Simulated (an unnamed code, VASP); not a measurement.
## One calculation of MgAu, two programs

```xyz
2
Lattice="3.2590 0.0000 0.0000 0.0000 3.2590 0.0000 0.0000 0.0000 3.2590" Properties=species:S:1:pos:R:3 pbc="T T T"
Mg    1.7110    1.7110    1.7110
Au   -0.0815   -0.0815   -0.0815
```

Change from the starting cell: shortest bond scaled by 1.1, LAPW.

Alike in both runs: task single point; functional PBEsol; k mesh 9 × 9 × 9; occupations fermi-dirac, width 0.05 eV; no spin polarisation.

|  | VASP | unnamed code |
| --- | --- | --- |
| version | VASP 6.6.1 | unnamed code |
| potentials or method | VASP PAW PBE potentials, release 64 (Mg, Au), cutoff 520 eV | all-electron LAPW, scalar-relativistic |

The unnamed code gave:

```
pressure (GPa)                                  : 2.5
largest component of the traceless stress (GPa) : 1.75
rms of the force components (eV/Å)              : 0.650
```

Q: What did VASP give for the same quantities?

A: Pressure (GPa): 2.3; largest component of the traceless stress (GPa): 1.76; rms of the force components (eV/Å): 0.650.

Atom by atom the forces differ by 0.000 eV/Å (rms over components). The unnamed code ran all-electron here, so the differences hold the error of VASP's frozen core and of both bases.

Caveats: the PAW data sets were made with another functional, which shifts forces and pressure a little (VASP). The runs have no spin-orbit coupling, so splittings on Au are missing.

Run times:

|  | VASP | unnamed code |
| --- | --- | --- |
| wall time | not given | 24 s |
| run on | 1 core | 1 thread |
| processor | Intel Xeon Platinum 8375C (Ice Lake) | Intel Xeon 6975P-C (Granite Rapids) |
| launch command | `mpirun -np 1 vasp_std > vasp.out` | `dft run input.yaml --threads 1 --pin off --max-ram 2048MiB --backend cpu --events-out ev --progress --plain --runs-dir out` |

Each time is that of a single run on a shared host, so it is rough. A run may also have computed things that aren't shown. The unnamed code was a development build. These times show the scale of the cost.
